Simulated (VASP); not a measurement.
# CaHCl (P4/nmm) in VASP: notebook

The runs below take CaHCl through single point, with r2SCAN+D4, r2SCAN.

All numbers are computed with VASP 6.6.1; they aren't measurements. Logs are shortened: lines on timing, memory, paths and dates and some standing lists are left out, and cuts for length are marked.

## (1) The cell of the first run

Symmetry: P4/nmm, No. 129, tetragonal system. The conventional cell has a = 3.851 Å, b = 3.851 Å, c = 6.411 Å, α = 90.00°, β = 90.00°, γ = 90.00°. Within 3.1 Å of Ca (site symmetry 4mm) lie 4 H at 2.34 Å and 5 Cl at 2.72 to 2.92 Å. H (site symmetry -4m2) has 4 Ca at 2.34 Å and 4 H at 2.72 Å and 4 Cl at 3.05 Å within 3.1 Å. Within 3.6 Å of Cl (site symmetry 4mm) lie 5 Ca at 2.72 to 2.92 Å and 4 H at 3.05 Å and 4 Cl at 3.19 Å.

## (2) Single point, r2SCAN+D4

POSCAR

```
CaHCl
1.0
    3.8510000000      0.0000000000      0.0000000000
    0.0000000000      3.8510000000      0.0000000000
    0.0000000000      0.0000000000      6.4110000000
Ca H Cl
2 2 2
Direct
    1.0000000000      0.5000000000      0.2415325233
    0.5000000000      1.0000000000      0.8286593344
    0.0000000000      0.0000000000      0.0350959289
    0.5000000000      0.5000000000      0.0350959289
    0.0000000000      0.5000000000      0.6654060687
    0.5000000000      0.0000000000      0.4047857890
```

INCAR.step1

```
SYSTEM = CaHCl
PREC = Accurate
ENCUT = 520
ISMEAR = 0
SIGMA = 0.01
LREAL = .False.
LASPH = .True.
NELM = 60
NBANDS = 27
GGA = PE
ALGO = Normal
EDIFF = 1E-4
LWAVE = .True.
LCHARG = .False.
```

INCAR.step2

```
SYSTEM = CaHCl
PREC = Accurate
ENCUT = 520
EDIFF = 1E-6
ISMEAR = 0
SIGMA = 0.01
LREAL = .False.
LASPH = .True.
NELM = 60
ALGO = Normal
ISIF = 2
LWAVE = .False.
LCHARG = .True.
METAGGA = R2SCAN
LMIXTAU = .True.
IVDW = 13
VDW_S6 = 1.0
VDW_S8 = 0.6018749
VDW_A1 = 0.51559235
VDW_A2 = 5.77342911
LELF = .True.
LVHAR = .True.
NBANDS = 27
ISTART = 1
```

KPOINTS

```
Automatic mesh
0
Gamma
  6 6 4
  0 0 0
```

Potentials or basis: VASP PAW PBE potentials, release 64 (Ca_sv, H, Cl).

Command:

```
$ cat potpaw_PBE.64/Ca_sv/POTCAR potpaw_PBE.64/H/POTCAR potpaw_PBE.64/Cl/POTCAR > POTCAR
$ cp INCAR.step1 INCAR
$ mpirun -np 1 vasp_std > vasp.out
$ cp INCAR.step2 INCAR
$ mpirun -np 1 vasp_std > vasp.out
```

OUTCAR:

```text
SYSTEM = CaHCl
   PREC = Accurate
   ENCUT = 520
   EDIFF = 1E-6
   ISMEAR = 0
   LREAL = .False.
   LASPH = .True.
   NELM = 60
   ISIF = 2
   METAGGA = R2SCAN
   IVDW = 13
   ISTART = 1

 ion  position               nearest neighbor table
   1  0.000  0.500  0.242-   5 2.72   6 2.92   6 2.92   6 2.92   6 2.92
   2  0.500  0.000  0.829-   6 2.72   5 2.92   5 2.92   5 2.92   5 2.92
   3  0.000  0.000  0.035-
   4  0.500  0.500  0.035-
   5  0.000  0.500  0.665-   1 2.72   2 2.92   2 2.92   2 2.92   2 2.92
   6  0.500  0.000  0.405-   2 2.72   1 2.92   1 2.92   1 2.92   1 2.92

  LATTYP: Found a simple tetragonal cell.
 ALAT       =     3.8510000000
 C/A-ratio  =     1.6647623994

  Lattice vectors:

 A1 = (   3.8510000000,   0.0000000000,   0.0000000000)
 A2 = (   0.0000000000,   3.8510000000,   0.0000000000)
 A3 = (   0.0000000000,   0.0000000000,   6.4110000000)

Analysis of symmetry for initial positions (statically):
=====================================================================
 Subroutine PRICEL returns:
 Original cell was already a primitive cell.

 Routine SETGRP: Setting up the symmetry group for a
 simple tetragonal supercell.

 Subroutine GETGRP returns: Found 16 space group operations
 (whereof  4 operations were pure point group operations)
 out of a pool of 16 trial point group operations.

The static configuration has the point symmetry C_2v.
 The point group associated with its full space group is D_4h.

Analysis of symmetry for dynamics (positions and initial velocities):
=====================================================================
 Subroutine PRICEL returns:
 Original cell was already a primitive cell.

 Routine SETGRP: Setting up the symmetry group for a
 simple tetragonal supercell.

 Subroutine GETGRP returns: Found 16 space group operations
 (whereof  4 operations were pure point group operations)
 out of a pool of 16 trial point group operations.

The dynamic configuration has the point symmetry C_2v.
 The point group associated with its full space group is D_4h.

 Subroutine INISYM returns: Found 16 space group operations
 (whereof  4 operations are pure point group operations),
 and found     1 'primitive' translations

----------------------------------------------------------------------------------------

                                     Primitive cell

  volume of cell :      95.0764

  direct lattice vectors                    reciprocal lattice vectors
     3.851000000  0.000000000  0.000000000     0.259672812  0.000000000  0.000000000
     0.000000000  3.851000000  0.000000000     0.000000000  0.259672812  0.000000000
     0.000000000  0.000000000  6.411000000     0.000000000  0.000000000  0.155981906

  length of vectors
     3.851000000  3.851000000  6.411000000     0.259672812  0.259672812  0.155981906

  position of ions in fractional coordinates (direct lattice)
     0.000000000  0.500000000  0.241532523
     0.500000000  0.000000000  0.828659334
     0.000000000  0.000000000  0.035095929
     0.500000000  0.500000000  0.035095929
     0.000000000  0.500000000  0.665406069
     0.500000000  0.000000000  0.404785789

  ion indices of the primitive-cell ions
   primitive index   ion index
                 1           1
                 2           2
                 3           3
                 4           4
                 5           5
                 6           6

----------------------------------------------------------------------------------------

 KPOINTS: Automatic mesh

Automatic generation of k-mesh.
 Grid dimensions read from file:
 generate k-points for:    6    6    4

 Generating k-lattice:

  Cartesian coordinates                     Fractional coordinates (reciprocal lattice)
     0.043278802  0.000000000  0.000000000     0.166666667  0.000000000  0.000000000
     0.000000000  0.043278802  0.000000000     0.000000000  0.166666667  0.000000000
     0.000000000  0.000000000  0.038995477     0.000000000  0.000000000  0.250000000

  Length of vectors
     0.043278802  0.043278802  0.038995477

  Shift w.r.t. Gamma in fractional coordinates (k-lattice)
     0.000000000  0.000000000  0.000000000

 Subroutine IBZKPT returns following result:
 ===========================================

 Found     30 irreducible k-points:

 Following reciprocal coordinates:
            Coordinates               Weight
  0.000000  0.000000  0.000000      1.000000
  0.166667  0.000000  0.000000      4.000000
  0.333333  0.000000  0.000000      4.000000
  0.500000  0.000000  0.000000      2.000000
  0.166667  0.166667  0.000000      4.000000
  0.333333  0.166667  0.000000      8.000000
[... 16 lines left out ...]
  0.333333  0.000000  0.500000      4.000000
  0.500000  0.000000  0.500000      2.000000
 [... further k-points ...]
   k-points           NKPTS =     30   k-points in BZ     NKDIM =     30   number of bands    NBANDS=     27
   number of dos      NEDOS =    301   number of ions     NIONS =      6
   total plane-waves  NPLWV =  43200
   dimension x,y,z NGX =    30 NGY =   30 NGZ =   48
   dimension x,y,z NGXF=    60 NGYF=   60 NGZF=   96
   ions per type =               2   2   2
   NGX,Y,Z   is equivalent  to a cutoff of  12.95, 12.95, 12.45 a.u.
   NGXF,Y,Z  is equivalent  to a cutoff of  25.90, 25.90, 24.89 a.u.
 SYSTEM =  CaHCl
   PREC   = accura    normal or accurate (medium, high low for compatibility)
   ISTART =      1    job   : 0-new  1-cont  2-samecut
   ICHARG =      0    charge: 1-file 2-atom 10-const
   ISPIN  =      1    spin polarized calculation?
   LNONCOLLINEAR =      F non collinear calculations
   LSORBIT =      F    spin-orbit coupling
   LASPH  =      T    aspherical Exc in radial PAW
   ENCUT  =  520.0 eV  38.22 Ry    6.18 a.u.   7.16  7.16 11.92*2*pi/ulx,y,z
   NELM   =     60;   NELMIN=  2; NELMDL=  0     # of ELM steps
   EDIFF  = 0.1E-05   stopping-criterion for ELM
   LREAL  =      F    real-space projection
   EDIFFG = 0.1E-04   stopping-criterion for IOM
   NSW    =      0    number of steps for IOM
   IBRION =     -1    ionic relax: 0-MD 1-quasi-New 2-CG
   NFREE  =      0    steps in history (QN), initial steepest desc. (CG)
   ISIF   =      2    stress and relaxation
   ISYM   =      2    0-nonsym 1-usesym 2-fastsym
   POTIM  = 0.5000    time-step for ionic-motion
   TEBEG  =    0.0;   TEEND  =   0.0 temperature during run
   PSTRESS=    0.0 pullay stress
   NELECT =      36.0000    total number of electrons
   NUPDOWN=      -1.0000    fix difference up-down
   EMIN   =  10.00;   EMAX   =-10.00  energy-range for DOS
   EFERMI =   0.00;   METHOD = LEGACY
   ISMEAR =     0;   SIGMA  =   0.01  broadening in eV -4-tet -1-fermi 0-gaus
   EFERMI_NEDOS =   21; number of points for ismear=-14 and -15
   IALGO  =     38    algorithm
   IMIX   =      4    mixing-type and parameters
     AMIX     =   0.40;   BMIX     =  1.00
     AMIX_MAG =   1.60;   BMIX_MAG =  1.00
  volume/ion in A,a.u.               =      15.85       106.93
  Fermi-wavevector in a.u.,A,eV,Ry     =   1.184363  2.238121 19.085097  1.402715
  Thomas-Fermi vector in A             =   2.320578
   LORBIT       =      0    0 simple, 1 ext, 2 COOP (PROOUT), +10 PAW based schemes
   METAGGA = R2SCAN    functional components
   LHFCALC =     F    Hartree Fock is set to
   AEXX    =    0.0000 exact exchange contribution
   IVDW    =    13    specifies the selected vdW correction
   LEPSILON=     F    determine dielectric tensor
   LRPA    =     F    only Hartree local field effects (RPA)
 non-spin polarized calculation
 Gauss-broadening in eV      SIGMA  =   0.01
  energy-cutoff  :      520.00
  volume of cell :       95.08
 maximum number of plane-waves:      2576
 NGX is ok and might be reduce to    30
   NGX = 15   NGY = 15   NGZ = 23

 number of electron      36.0000009 magnetization

 Free energy of the ion-electron system (eV)
  ---------------------------------------------------
  ext. energy  EPLUGINS =         0.00000000
  ---------------------------------------------------
  free energy    TOTEN  =       -43.26741509 eV

  energy without entropy =      -43.26741509  energy(sigma->0) =      -43.26741509

 E-fermi :   2.2201     XC(G=0): -10.0499

 val. band max:        2.1352185108   @ k =   0.0000   0.0000   0.5000
 cond. band min:       6.1633372727   @ k =   0.0000   0.0000   0.5000
 fundamental gap:      4.0281187619
 Fermi energy:         2.2201294405

 k-point     1 :       0.0000    0.0000    0.0000
  band No.  band energies     occupation
      1     -38.2877      2.00000
      2     -38.2711      2.00000
      3     -18.5651      2.00000
      4     -18.4095      2.00000
      5     -18.4095      2.00000
      6     -18.3858      2.00000
[... 19 lines left out ...]
     26       9.3056      0.00000
     27       9.6050      0.00000

 k-point     2 :       0.1667    0.0000    0.0000
  band No.  band energies     occupation
      1     -38.2849      2.00000
      2     -38.2706      2.00000
      3     -18.5468      2.00000
      4     -18.4475      2.00000
      5     -18.4070      2.00000
      6     -18.4034      2.00000
[... 19 lines left out ...]
     26       9.4809      0.00000
     27       9.6122      0.00000

 k-point     3 :       0.3333    0.0000    0.0000
  band No.  band energies     occupation
      1     -38.2786      2.00000
      2     -38.2703      2.00000
      3     -18.5120      2.00000
      4     -18.5062      2.00000
      5     -18.4832      2.00000
      6     -18.4063      2.00000
[... 594 lines left out ...]
      1     -38.2777      2.00000
      2     -38.2711      2.00000
      3     -18.5579      2.00000
      4     -18.5383      2.00000
      5     -18.4154      2.00000
      6     -18.4017      2.00000
[... 19 lines left out ...]
     26       9.6648      0.00000
     27       9.6749      0.00000

 k-point    24 :       0.5000    0.0000    0.5000
  band No.  band energies     occupation
      1     -38.2728      2.00000
      2     -38.2727      2.00000
      3     -18.5786      2.00000
      4     -18.5785      2.00000
      5     -18.4063      2.00000
      6     -18.4061      2.00000
[... 19 lines left out ...]
     26       9.0847      0.00000
     27       9.9591      0.00000

 [... further k-points ...]

------------------------ aborting loop because EDIFF is reached ----------------------------------------

  DFT-D4 for vdW energy calculation

  Edisp (eV):   -0.36525

  FORCE on cell =-STRESS in cart. coord.  units (eV):
  Direction    XX          YY          ZZ          XY          YZ          ZX
  --------------------------------------------------------------------------------------
  -------------------------------------------------------------------------------------
  Total       0.81052     0.81052     3.16129     0.00000     0.00000     0.00000
  in kB      13.65840    13.65840    53.27231     0.00000     0.00000     0.00000
  external pressure =       26.86 kB  Pullay stress =        0.00 kB

 VOLUME and BASIS-vectors are now :
 -----------------------------------------------------------------------------
  energy-cutoff  :      520.00
  volume of cell :       95.08
      direct lattice vectors                 reciprocal lattice vectors
     3.851000000  0.000000000  0.000000000     0.259672812  0.000000000  0.000000000
     0.000000000  3.851000000  0.000000000     0.000000000  0.259672812  0.000000000
     0.000000000  0.000000000  6.411000000     0.000000000  0.000000000  0.155981906

 POSITION                                       TOTAL-FORCE (eV/Angst)
 -----------------------------------------------------------------------------------
      0.00000      1.92550      1.54847         0.000000     -0.000000     -0.564973
      1.92550      0.00000      5.31253        -0.000000     -0.000000      0.564973
      0.00000      0.00000      0.22500         0.000000      0.000000      0.000000
      1.92550      1.92550      0.22500        -0.000000      0.000000     -0.000000
      0.00000      1.92550      4.26592         0.000000     -0.000000      0.875609
      1.92550      0.00000      2.59508         0.000000      0.000000     -0.875609
 -----------------------------------------------------------------------------------
    total drift:                                0.000000      0.000000     -0.000349

  FREE ENERGIE OF THE ION-ELECTRON SYSTEM (eV)
  ---------------------------------------------------
  free  energy   TOTEN  =       -43.6326684123 eV

  energy  without entropy=      -43.6326684123  energy(sigma->0) =      -43.63266841
```

Run time: 2.9 min. Hardware: 1 thread of Intel Xeon Platinum 8488C (Sapphire Rapids), shared host; peak memory 0.25 GiB.

What came out:

```yaml
Free_energy: -43.6327 eV
Pressure: 2.7 GPa
Largest_force: 0.876 eV/Å
Band_gap_on_the_k_mesh: 4.03 eV, direct
Dispersion_energy_per_atom: -0.061 eV
```

Forces on the atoms (eV/Å):
```
Ca   0.000  0.000 -0.565
Ca   0.000  0.000  0.565
H    0.000  0.000  0.000
H    0.000  0.000  0.000
Cl   0.000  0.000  0.876
Cl   0.000  0.000 -0.876
```

Stress tensor (GPa, compression positive):
```
1.37 0.00 0.00
0.00 1.37 0.00
0.00 0.00 5.33
```

Caveat: the PAW data sets were made with another functional, which shifts forces and pressure a little. A k mesh can miss the band edges.

## (3) Single point, r2SCAN

This run uses another cell than the first one, of 17.70 Å³/atom, 1.117 times its volume.

POSCAR

```
CaHCl
1.0
    3.8510000000      0.0000000000      0.0000000000
    0.0000000000      3.8510000000      0.0000000000
    0.0000000000      0.0000000000      7.1610000000
Ca H Cl
2 2 2
Direct
    1.0000000000      0.5000000000      0.1638688740
    0.5000000000      1.0000000000      0.7942375357
    0.0000000000      0.0000000000      0.9790532049
    0.5000000000      0.5000000000      0.9790532049
    0.0000000000      0.5000000000      0.6480824335
    0.5000000000      0.0000000000      0.3100239762
```

INCAR.step1

```
SYSTEM = CaHCl
ALGO     = Normal         ! electronic algorithm
EDIFF    = 1E-4           ! SCF threshold, eV
ENCUT    = 520            ! plane-wave cutoff, eV
GGA      = PE             ! functional
ISMEAR   = 0              ! smearing method
LASPH    = .TRUE.         ! aspherical terms in the spheres
LCHARG   = .FALSE.        ! write CHGCAR
LREAL    = .FALSE.        ! projectors in reciprocal space
LWAVE    = .TRUE.         ! write WAVECAR
NBANDS   = 27             ! bands
NELM     = 60             ! most SCF steps
PREC     = Accurate       ! precision mode
SIGMA    = 0.01           ! smearing width, eV
```

INCAR.step2

```
SYSTEM = CaHCl
ALGO     = Normal         ! electronic algorithm
EDIFF    = 1E-6           ! SCF threshold, eV
ENCUT    = 520            ! plane-wave cutoff, eV
ISIF     = 2              ! what is computed and relaxed
ISMEAR   = 0              ! smearing method
ISTART   = 1            
LASPH    = .TRUE.         ! aspherical terms in the spheres
LCHARG   = .FALSE.        ! write CHGCAR
LMIXTAU  = .TRUE.       
LREAL    = .FALSE.        ! projectors in reciprocal space
LWAVE    = .FALSE.        ! write WAVECAR
METAGGA  = R2SCAN         ! meta-GGA
NBANDS   = 27             ! bands
NELM     = 60             ! most SCF steps
PREC     = Accurate       ! precision mode
SIGMA    = 0.01           ! smearing width, eV
```

KPOINTS

```
k-points
0
G
  6 6 4
  0 0 0
```

Potentials or basis: VASP PAW PBE potentials, release 64 (Ca_sv, H, Cl).

Command:

```
$ cat potpaw_PBE.64/Ca_sv/POTCAR potpaw_PBE.64/H/POTCAR potpaw_PBE.64/Cl/POTCAR > POTCAR
$ cp INCAR.step1 INCAR
$ mpirun -np 1 vasp_std > vasp.out
$ cp INCAR.step2 INCAR
$ mpirun -np 1 vasp_std > vasp.out
```

It took 4.2 min on 1 thread of Intel Xeon Platinum 8488C (Sapphire Rapids), shared host; peak memory 0.27 GiB.

Results (log left out):

```
Free energy            : -43.4273 eV
Pressure               : -1.6 GPa
Largest force          : 0.271 eV/Å
Band gap on the k mesh : 4.33 eV, direct
```

Forces in eV/Å, atoms in the order of the input:
```
Ca   0.000  0.000 -0.098
Ca   0.000  0.000  0.098
H    0.000  0.000  0.000
H    0.000  0.000  0.000
Cl   0.000  0.000 -0.271
Cl   0.000  0.000  0.271
```

Stress tensor (GPa, compression positive):
```
-2.01  0.00  0.00
 0.00 -2.01  0.00
 0.00  0.00 -0.83
```

Levels at points of the mesh, in eV from the valence-band top:
| k point | band 16 | band 17 | band 18 | band 19 | band 20 | band 21 |
| --- | --- | --- | --- | --- | --- | --- |
| (0.00, 0.00, 0.00) | -1.81 | -1.40 | -0.01 | 4.57 | 5.51 | 5.82 |
| (0.50, 0.00, 0.00) | -2.17 | -0.41 | -0.41 | 5.27 | 5.27 | 6.01 |
| (0.50, 0.50, 0.00) | -2.35 | -0.98 | -0.98 | 4.89 | 4.90 | 7.53 |
| (0.00, 0.00, 0.50) | -1.80 | -0.40 | 0.00 | 4.33 | 5.20 | 5.86 |
| (0.50, 0.00, 0.50) | -2.16 | -0.78 | -0.78 | 5.62 | 5.62 | 6.27 |
| (0.50, 0.50, 0.50) | -2.42 | -0.87 | -0.87 | 5.80 | 5.80 | 6.95 |

Caveat: the PAW data sets were made with another functional, which shifts forces and pressure a little.
